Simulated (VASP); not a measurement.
# A VASP study of FeGe2 (PBEsol + U): structure first, properties next

Wanted: the relaxed cell of FeGe2 and its properties. The steps: magnetic order: ferromagnetic, magnetic order: antiferromagnetic within the cell, magnetic order: antiferromagnetic, q = (0, 0, 1/2), magnetic order: antiferromagnetic, q = (1/2, 1/2, 1/2), magnetic order: antiferromagnetic, q = (1/2, 0, 0), the orders side by side, full relaxation (PBEsol + U), second relaxation, density, ELF and potential (PBEsol + U), band structure (PBEsol + U), total and projected DOS (PBEsol + U), field gradients at the nuclei (PBEsol + U) and vibrations at Γ (PBEsol + U). The start is a computed cell from the Materials Project.

Program: VASP 6.6.1. Level of theory: PBEsol, DFT+U (Fe d 5 eV), spin-polarised from a ferromagnetic start; plane waves and PAW (Fe, Ge_d), in the first sound run; inputs show where later runs differ. Results are calculated unless marked as measured.

**What experiment says.**

For FeGe2, tetragonal Al2Cu type (bulk crystal), “Frustration-induced diffusive scattering anomaly and dimension change in rm FeGe2” (2021, arxiv:2108.06882) quotes earlier work: moment of Fe (ordered moment per Fe atom, in the basal plane) 1.2 μB [literature value quoted in the introduction; measurement temperature not given, exact …].

## (1) Set-up

It takes space group I4/mcm (No. 140, tetragonal). The conventional cell has a = 5.919 Å, b = 5.919 Å, c = 4.903 Å, α = 90.00°, β = 90.00°, γ = 90.00°. Fe has 2 Fe at 2.45 Å and 8 Ge at 2.55 Å nearest. Ge has 4 Fe at 2.55 Å and 1 Ge at 2.59 Å nearest. Farther neighbours are not listed.

Coordinates:

```xyz
6
Lattice="-2.9596 2.9596 2.4514 2.9596 -2.9596 2.4514 2.9596 2.9596 -2.4514" Properties=species:S:1:pos:R:3 pbc="T T T"
Fe    0.0000    0.0000    3.6771
Fe    0.0000    0.0000    1.2257
Ge    3.8764    0.9168    0.0000
Ge    0.9168    2.0427    0.0000
Ge    2.0427    0.9168    2.4514
Ge   -0.9168    2.0427    2.4514
```

## (2) Magnetic order: ferromagnetic

The properties of a magnet depend on its order, so a few collinear patterns are compared first on the cell as listed, beginning with all moments parallel. PBEsol restores the gradient expansion of exchange and is tuned for the cells of solids. A Hubbard U penalises fractional filling of the localised shell, which semilocal functionals favour.

The input, INCAR:

```
SYSTEM = FeGe2
PREC = Accurate
ENCUT = 410
EDIFF = 1E-06
NELM = 100
ISMEAR = 0
SIGMA = 0.05
LREAL = .FALSE.
ALGO = Normal
GGA = PS
NBANDS = 51
ISPIN = 2
MAGMOM = 3 3 0 0 0 0
LDAU = .TRUE.
LDAUTYPE = 2
LDAUL = 2 -1
LDAUU = 5 0
LDAUJ = 0 0
LDAUPRINT = 1
LASPH = .TRUE.
LMAXMIX = 4
LORBIT = 11
LWAVE = .FALSE.
LCHARG = .FALSE.
KPAR = 8
ISIF = 2
```

The input, POSCAR:

```
FeGe2
1.0
   -2.9595565636      2.9595565636      2.4514030100
    2.9595565636     -2.9595565636      2.4514030100
    2.9595565636      2.9595565636     -2.4514030100
Fe Ge
2 4
Direct
    0.7500000000      0.7500000000      0.0000000000
    0.2500000000      0.2500000000      0.0000000000
    0.1548926100      0.6548926100      0.8097852200
    0.3451073900      0.1548926100      0.5000000000
    0.6548926100      0.8451073900      0.5000000000
    0.8451073900      0.3451073900      0.1902147800
```

The input, KPOINTS:

```
Automatic mesh
0
Gamma
6 6 6
0 0 0
```

The projector-augmented-wave data sets are Fe and Ge_d (PBE family, release 64).

Command:

```
$ mpirun -np 8 vasp_std
```

What it wrote:

```text
[banner, memory and clock lines left out]
running    8 mpi-ranks, on    1 nodes
 distrk:  each k-point on    1 cores,    8 groups
 distr:  one band on    1 cores,    1 groups

 POSCAR found type information on POSCAR FeGe
 POSCAR found :  2 types and       6 ions
|                                                                             |
|           W    W    AA    RRRRR   N    N  II  N    N   GGGG   !!!           |
|           W    W   A  A   R    R  NN   N  II  NN   N  G    G  !!!           |
|           W    W  A    A  R    R  N N  N  II  N N  N  G       !!!           |
|           W WW W  AAAAAA  RRRRR   N  N N  II  N  N N  G  GGG   !            |
|           WW  WW  A    A  R   R   N   NN  II  N   NN  G    G                |
|           W    W  A    A  R    R  N    N  II  N    N   GGGG   !!!           |
|                                                                             |
|     For optimal performance we recommend to set                             |
|       NCORE = 2 up to number-of-cores-per-socket                            |
|     NCORE specifies how many cores store one orbital (NPAR=cpu/NCORE).      |
|     This setting can greatly improve the performance of VASP for DFT.       |
|     The default, NCORE=1 might be grossly inefficient on modern             |
|     multi-core architectures or massively parallel machines. Do your        |
|     Unfortunately you need to use the default for GW and RPA                |
|     calculations (for HF NCORE is supported but not extensively tested      |
|     yet).                                                                   |
|                                                                             |

|                                                                             |
|               ----> ADVICE to this user running VASP <----                  |
|                                                                             |
|     You enforced a specific xc type in the INCAR file but a different       |
|     [... a line on the potential file left out ...]
|     I HOPE YOU KNOW WHAT YOU ARE DOING!                                     |
|                                                                             |

 LDA part: xc-table for (Slater+PW92), standard interpolation
 POSCAR, INCAR and KPOINTS ok, starting setup
 FFT: planning ... GRIDC
 FFT: planning ... GRID_SOFT
 FFT: planning ... GRID
 WAVECAR not read
 entering main loop
       N       E                     dE             d eps       ncg     rms          rms(c)
DAV:   1     0.648669607805E+03    0.64867E+03   -0.26364E+04  7595   0.345E+03
DAV:   2     0.952843913728E+02   -0.55339E+03   -0.52164E+03  6120   0.725E+02
DAV:   3    -0.243772096121E+02   -0.11966E+03   -0.11507E+03  6247   0.204E+02
DAV:   4    -0.318498514472E+02   -0.74726E+01   -0.73744E+01  7116   0.611E+01
DAV:   5    -0.319980399375E+02   -0.14819E+00   -0.14799E+00  6858   0.974E+00    0.205E+01
DAV:   6    -0.351610607422E+02   -0.31630E+01   -0.33705E+01  7092   0.585E+01    0.294E+01
DAV:   7    -0.296903930630E+02    0.54707E+01   -0.18571E+01  6865   0.450E+01    0.679E+00
DAV:   8    -0.298982756538E+02   -0.20788E+00   -0.12430E+00  7543   0.556E+00    0.475E+00
DAV:   9    -0.299075109507E+02   -0.92353E-02   -0.15834E-01  7505   0.365E+00    0.167E+00
DAV:  10    -0.299115232679E+02   -0.40123E-02   -0.60265E-02  7902   0.173E+00    0.723E-01
DAV:  11    -0.299497706959E+02   -0.38247E-01   -0.11868E-01  7618   0.113E+00    0.871E-01
DAV:  12    -0.299349559477E+02    0.14815E-01   -0.86440E-03  7235   0.530E-01    0.725E-01
DAV:  13    -0.299115097007E+02    0.23446E-01   -0.10001E-01  7676   0.127E+00    0.643E-01
DAV:  14    -0.299077585010E+02    0.37512E-02   -0.32358E-02  7771   0.623E-01    0.520E-01
DAV:  15    -0.299083380158E+02   -0.57951E-03   -0.14406E-03  6605   0.198E-01    0.492E-01
DAV:  16    -0.299095019552E+02   -0.11639E-02   -0.94533E-04  7436   0.244E-01    0.387E-01
DAV:  17    -0.299109930077E+02   -0.14911E-02   -0.11530E-02  7775   0.100E+00    0.215E-01
DAV:  18    -0.299113099953E+02   -0.31699E-03   -0.29714E-03  7851   0.300E-01    0.242E-01
DAV:  19    -0.299114684206E+02   -0.15843E-03   -0.13529E-03  7298   0.398E-01    0.636E-02
DAV:  20    -0.299114928540E+02   -0.24433E-04   -0.20242E-04  7178   0.708E-02    0.303E-02
DAV:  21    -0.299114996760E+02   -0.68220E-05   -0.29886E-05  6211   0.286E-02    0.187E-02
DAV:  22    -0.299115008583E+02   -0.11823E-05   -0.20945E-05  6160   0.380E-02    0.468E-03
DAV:  23    -0.299115004103E+02    0.44793E-06   -0.41239E-06  4620   0.143E-02
   1 F= -.29911500E+02 E0= -.29909521E+02  d E =-.395808E-02  mag=     5.0359
```

Elapsed: 33 s, on 8 MPI ranks of Intel Xeon 6975P-C (Granite Rapids), shared host; peak memory 2.5 GiB; 3.6 min of CPU time.

The logs omit lines about the potential files and the build; timing stands in the text.

Parts of OUTCAR (step 2):

```text
ion  position               nearest neighbor table
   1  0.750  0.750  0.000-   2 2.45   2 2.45   6 2.55   3 2.55   3 2.55   6 2.55   5 2.55   4 2.55
                             5 2.55   4 2.55
   2  0.250  0.250  0.000-   1 2.45   1 2.45   6 2.55   3 2.55   3 2.55   6 2.55   4 2.55   4 2.55
                             5 2.55   5 2.55
   3  0.155  0.655  0.810-   1 2.55   2 2.55   1 2.55   2 2.55   6 2.59
   4  0.345  0.155  0.500-   1 2.55   2 2.55   2 2.55   1 2.55   5 2.59
   5  0.655  0.845  0.500-   2 2.55   1 2.55   1 2.55   2 2.55   4 2.59
   6  0.845  0.345  0.190-   1 2.55   2 2.55   1 2.55   2 2.55   3 2.59

  LATTYP: Found a body centered tetragonal cell.
 ALAT       =     5.9191131272
 C/A-ratio  =     0.8283007800

 Subroutine GETGRP returns: Found 16 space group operations
 (whereof  8 operations were pure point group operations)

The static configuration has the point symmetry C_4h.
 The point group associated with its full space group is D_4h.

 Found     30 irreducible k-points:

   k-points           NKPTS =     30   k-points in BZ     NKDIM =     30   number of bands    NBANDS=     51

   dimension x,y,z NGX =    32 NGY =   32 NGZ =   32
   dimension x,y,z NGXF=    64 NGYF=   64 NGZF=   64

   ENCUT  =  410.0 eV  30.13 Ry    5.49 a.u.   8.01  8.01  8.01*2*pi/ulx,y,z

   NELECT =      72.0000    total number of electrons

 k-points in reciprocal lattice and weights: Automatic mesh
   0.00000000  0.00000000  0.00000000       0.005
   0.16666667 -0.00000000  0.00000000       0.037
   0.33333333 -0.00000000  0.00000000       0.037
   0.50000000 -0.00000000  0.00000000       0.019
   0.16666667  0.16666667  0.00000000       0.037
   0.33333333  0.16666667  0.00000000       0.074
   0.50000000  0.16666667  0.00000000       0.074
  -0.33333333  0.16666667 -0.00000000       0.074
  -0.16666667  0.16666667  0.00000000       0.019
[...]
-0.33333333 -0.33333333  0.33333333       0.009
   0.50000000  0.50000000  0.50000000       0.005

atom =   1  type =  1  l = 2

 onsite density matrix

spin component  1

  0.9275  0.0000  0.0000  0.0000 -0.0000
  0.0000  0.9367 -0.0000  0.0000 -0.0000
  0.0000 -0.0000  0.9314  0.0000  0.0000
  0.0000  0.0000  0.0000  0.9367 -0.0000
 -0.0000 -0.0000  0.0000 -0.0000  0.9136

spin component  2

  0.3609  0.0000 -0.0000 -0.0000 -0.0000
  0.0000  0.1852  0.0000 -0.0000  0.0000
 -0.0000  0.0000  0.6195 -0.0000 -0.0000
 -0.0000 -0.0000 -0.0000  0.1852  0.0000
 -0.0000  0.0000 -0.0000  0.0000  0.4236

 occupancies and eigenvectors

  o =  0.1852  v =  0.0000  0.0000  0.0000  0.0000  0.0000  0.0000  0.0233 -0.0000  0.9997  0.0000      0.0000  0.0000  0.0000  0.0000  0.0000  0.0000  0.0000  0.0000  0.0000  0.0000
  o =  0.1852  v =  0.0000  0.0000  0.0000  0.0000  0.0000 -0.0000  0.9997 -0.0000 -0.0233  0.0000      0.0000  0.0000  0.0000  0.0000  0.0000  0.0000  0.0000  0.0000  0.0000  0.0000
  o =  0.3609  v =  0.0000  0.0000  0.0000  0.0000  0.0000  1.0000  0.0000 -0.0000 -0.0000 -0.0000      0.0000  0.0000  0.0000  0.0000  0.0000  0.0000  0.0000  0.0000  0.0000  0.0000
  o =  0.4236  v =  0.0000  0.0000  0.0000  0.0000  0.0000 -0.0000  0.0000 -0.0000  0.0000 -1.0000      0.0000  0.0000  0.0000  0.0000  0.0000  0.0000  0.0000  0.0000  0.0000  0.0000
  o =  0.6195  v =  0.0000  0.0000  0.0000  0.0000  0.0000  0.0000  0.0000  1.0000  0.0000 -0.0000      0.0000  0.0000  0.0000  0.0000  0.0000  0.0000  0.0000  0.0000  0.0000  0.0000
  o =  0.9136  v =  0.0000  0.0000  0.0000 -0.0000  1.0000  0.0000  0.0000  0.0000  0.0000  0.0000      0.0000  0.0000  0.0000  0.0000  0.0000  0.0000  0.0000  0.0000  0.0000  0.0000
  o =  0.9275  v =  1.0000  0.0000  0.0000  0.0000  0.0000  0.0000  0.0000  0.0000  0.0000  0.0000      0.0000  0.0000  0.0000  0.0000  0.0000  0.0000  0.0000  0.0000  0.0000  0.0000
  o =  0.9314  v =  0.0000  0.0000  1.0000 -0.0000 -0.0000  0.0000  0.0000  0.0000  0.0000  0.0000      0.0000  0.0000  0.0000  0.0000  0.0000  0.0000  0.0000  0.0000  0.0000  0.0000
  o =  0.9367  v =  0.0000  0.9981 -0.0000 -0.0622 -0.0000  0.0000  0.0000  0.0000  0.0000  0.0000      0.0000  0.0000  0.0000  0.0000  0.0000  0.0000  0.0000  0.0000  0.0000  0.0000
  o =  0.9367  v =  0.0000  0.0622  0.0000  0.9981  0.0000  0.0000  0.0000  0.0000  0.0000  0.0000      0.0000  0.0000  0.0000  0.0000  0.0000  0.0000  0.0000  0.0000  0.0000  0.0000

atom =   2  type =  1  l = 2

 onsite density matrix

spin component  1

  0.9275  0.0000  0.0000 -0.0000  0.0000
  0.0000  0.9367 -0.0000  0.0000  0.0000
  0.0000 -0.0000  0.9314 -0.0000  0.0000
 -0.0000  0.0000 -0.0000  0.9367 -0.0000
  0.0000  0.0000  0.0000 -0.0000  0.9136

spin component  2

  0.3609 -0.0000 -0.0000 -0.0000 -0.0000
 -0.0000  0.1852  0.0000 -0.0000 -0.0000
 -0.0000  0.0000  0.6195 -0.0000  0.0000
 -0.0000 -0.0000 -0.0000  0.1852  0.0000
 -0.0000 -0.0000  0.0000  0.0000  0.4236

 occupancies and eigenvectors

  o =  0.1852  v =  0.0000  0.0000  0.0000  0.0000  0.0000  0.0000  0.0624  0.0000 -0.9981  0.0000      0.0000  0.0000  0.0000  0.0000  0.0000  0.0000  0.0000  0.0000  0.0000  0.0000
  o =  0.1852  v =  0.0000  0.0000  0.0000  0.0000  0.0000  0.0000 -0.9981  0.0000 -0.0624  0.0000      0.0000  0.0000  0.0000  0.0000  0.0000  0.0000  0.0000  0.0000  0.0000  0.0000
  o =  0.3609  v =  0.0000  0.0000  0.0000  0.0000  0.0000  1.0000  0.0000  0.0000  0.0000  0.0000      0.0000  0.0000  0.0000  0.0000  0.0000  0.0000  0.0000  0.0000  0.0000  0.0000
  o =  0.4236  v =  0.0000  0.0000  0.0000  0.0000  0.0000  0.0000  0.0000  0.0000  0.0000  1.0000      0.0000  0.0000  0.0000  0.0000  0.0000  0.0000  0.0000  0.0000  0.0000  0.0000
  o =  0.6195  v =  0.0000  0.0000  0.0000  0.0000  0.0000  0.0000 -0.0000 -1.0000 -0.0000  0.0000      0.0000  0.0000  0.0000  0.0000  0.0000  0.0000  0.0000  0.0000  0.0000  0.0000
  o =  0.9136  v =  0.0000  0.0000  0.0000  0.0000 -1.0000  0.0000  0.0000  0.0000  0.0000  0.0000      0.0000  0.0000  0.0000  0.0000  0.0000  0.0000  0.0000  0.0000  0.0000  0.0000
  o =  0.9275  v =  1.0000  0.0000  0.0000  0.0000  0.0000  0.0000  0.0000  0.0000  0.0000  0.0000      0.0000  0.0000  0.0000  0.0000  0.0000  0.0000  0.0000  0.0000  0.0000  0.0000
  o =  0.9314  v =  0.0000  0.0000  1.0000  0.0000  0.0000  0.0000  0.0000  0.0000  0.0000  0.0000      0.0000  0.0000  0.0000  0.0000  0.0000  0.0000  0.0000  0.0000  0.0000  0.0000
  o =  0.9367  v =  0.0000 -0.9552  0.0000  0.2960 -0.0000  0.0000  0.0000  0.0000  0.0000  0.0000      0.0000  0.0000  0.0000  0.0000  0.0000  0.0000  0.0000  0.0000  0.0000  0.0000
  o =  0.9367  v =  0.0000  0.2960 -0.0000  0.9552  0.0000  0.0000  0.0000  0.0000  0.0000  0.0000      0.0000  0.0000  0.0000  0.0000  0.0000  0.0000  0.0000  0.0000  0.0000  0.0000

 average (electrostatic) potential at core
       1 -41.4226       2 -41.4226       3 -70.9228       4 -70.9228       5 -70.9228
       6 -70.9228

 E-fermi :   7.8702

 spin component 1
 k-point     1 :       0.0000    0.0000    0.0000
  band No.  band energies     occupation
    ...
     38       5.9161      1.00000
     39       6.2602      1.00000
     40       6.6516      1.00000
     41       6.6516      1.00000
     42       7.0237      1.00000
     43      11.2992      0.00000
     44      12.4136      0.00000
     45      13.1644      0.00000
     46      13.1644      0.00000
     47      14.2823      0.00000
    ...

 k-point     2 :       0.1667   -0.0000    0.0000
  band No.  band energies     occupation
    ...
     36       4.7091      1.00000
     37       5.7394      1.00000
     38       6.0155      1.00000
     39       6.4657      1.00000
     40       7.6895      1.00000
     41       8.0112      0.00003
     42       8.8511      0.00000
     43      11.1048      0.00000
     44      12.5032      0.00000
     45      13.4004      0.00000
    ...

 k-point     3 :       0.3333   -0.0000    0.0000
  band No.  band energies     occupation
    ...
     35       4.2864      1.00000
     36       4.2924      1.00000
     37       6.4022      1.00000
     38       7.4853      1.00000
     39       7.5447      1.00000
     40       9.1316      0.00000
     41       9.2305      0.00000
     42      11.3311      0.00000
     43      11.5597      0.00000
     44      11.9998      0.00000
    ...

 k-point     4 :       0.5000   -0.0000    0.0000
  band No.  band energies     occupation
    ...
     34       3.8085      1.00000
     35       4.2361      1.00000
     36       4.2361      1.00000
     37       7.2105      1.00000
     38       7.2105      1.00000
     39       9.4370      0.00000
     40       9.4370      0.00000
     41      10.7698      0.00000
     42      10.7698      0.00000
     43      11.7118      0.00000
    ...

 k-point     5 :       0.1667    0.1667    0.0000
  band No.  band energies     occupation
    ...
     35       4.5077      1.00000
     36       4.9939      1.00000
     37       5.6193      1.00000
     38       5.8943      1.00000
     39       7.7509      0.99963
     40       9.2017      0.00000
     41       9.7635      0.00000
     42      11.1033      0.00000
     43      11.3748      0.00000
     44      12.0921      0.00000
    ...

 k-point     6 :       0.3333    0.1667    0.0000
  band No.  band energies     occupation
    ...
     34       3.6403      1.00000
     35       4.4579      1.00000
     36       5.2339      1.00000
     37       5.9007      1.00000
     38       7.4999      1.00000
     39       9.2223      0.00000
     40       9.5613      0.00000
     41      10.3380      0.00000
     42      10.7770      0.00000
     43      11.9564      0.00000
    ...

  Total        4.4876565      4.4876565      2.1009041      0.0000000     -0.0000000      0.0000000
  in kB       83.7147899     83.7147899     39.1912221      0.0000000     -0.0000000      0.0000000
  external PRESSURE =      68.8736006 kB  Pullay stress =       0.0000000 kB

  energy-cutoff  :      410.00
  volume of cell :       85.89
      direct lattice vectors                 reciprocal lattice vectors
    -2.959556564  2.959556564  2.451403010     0.000000000  0.168944228  0.203964831
     2.959556564 -2.959556564  2.451403010     0.168944228  0.000000000  0.203964831
     2.959556564  2.959556564 -2.451403010     0.168944228  0.168944228  0.000000000

 POSITION                                       TOTAL-FORCE (eV/Angst)
 -----------------------------------------------------------------------------------
      0.00000      0.00000      3.67710         0.000000     -0.000000      0.000000
      0.00000      0.00000      1.22570        -0.000000     -0.000000      0.000000
      3.87638      0.91683     -0.00000        -0.017522     -0.017522     -0.000000
      0.91683      2.04273      0.00000        -0.017522      0.017522      0.000000
      2.04273      0.91683      2.45140         0.017522     -0.017522      0.000000
     -0.91683      2.04273      2.45140         0.017522      0.017522      0.000000
 -----------------------------------------------------------------------------------
    total drift:                               -0.000000     -0.000000      0.000000

  FREE ENERGIE OF THE ION-ELECTRON SYSTEM (eV)
  ---------------------------------------------------
  free  energy   TOTEN  =       -29.9115004103 eV

  energy  without entropy=      -29.9075423309  energy(sigma->0) =      -29.90952137

 total charge
# of ion       s       p       d       tot
------------------------------------------
    1        0.430   0.544   6.389   7.363
    2        0.430   0.544   6.389   7.363
    3        1.189   1.122  10.059  12.370
    4        1.189   1.122  10.059  12.370
    5        1.189   1.122  10.059  12.370
    6        1.189   1.122  10.059  12.370
--------------------------------------------------
tot          5.616   5.578  53.011  64.205

 magnetization (x)
# of ion       s       p       d       tot
------------------------------------------
    1        0.011  -0.002   2.869   2.878
    2        0.011  -0.002   2.869   2.878
    3        0.012  -0.101  -0.007  -0.096
    4        0.012  -0.101  -0.007  -0.096
    5        0.012  -0.101  -0.007  -0.096
    6        0.012  -0.101  -0.007  -0.096
--------------------------------------------------
tot          0.070  -0.408   5.712   5.374

[... 6 further parts left out ...]
```

The k-mesh is coarse for a metal. A U on the itinerant d states of such a compound is hard to justify; it moves the bands at the Fermi level and favours large moments. The PAW data sets were made with PBE, which is usual practice but a small mismatch for other functionals. At this level the cell is under a pressure of 6.9 GPa, so at these settings it is away from equilibrium.

This step gave:

| Property | Result |
| --- | --- |
| SCF cycles | 23 |
| electrons | 72 |
| bands | 51 |
| irreducible k-points | 30 |
| symmetry operations | 16 |
| free energy (TOTEN) | -29.91 eV |
| energy at zero smearing | -29.91 eV |
| Fermi energy | 7.870 eV |
| pressure | 6.887 GPa |
| moment of the cell, from the last line of the log | 5.036 μB |
| metallic | yes |

Spin moment in the PAW sphere by atom:

| atom | spin moment in the PAW sphere (μB) |
| --- | --- |
| Fe1 | 2.88 |
| Fe2 | 2.88 |
| Ge3 | -0.10 |
| Ge4 | -0.10 |
| Ge5 | -0.10 |
| Ge6 | -0.10 |

The run ends ferromagnetic with a largest moment of 2.88 μB, and the mesh shows no gap.

(Continued in part 2 of 13.)

[Lines on the potential files, build, host, timing and source positions are cut from VASP's logs without a mark.]

[Logs are printed without paths, hosts, clocks, repeated set-up lines and the standing remarks that a program may print on its own settings, such as how far it seeks lower states.]

[Hosts, paths, dates, database ids (printed as entryN), source tags and the programs' standing remarks are cut or masked in the printed files.]

[A measured line is paired with the nearest computed mode of its activity, which favours agreement.]

[In band tables of VASP the shares of atoms and orbitals are scaled to a sum of 1 inside the atoms' spheres.]
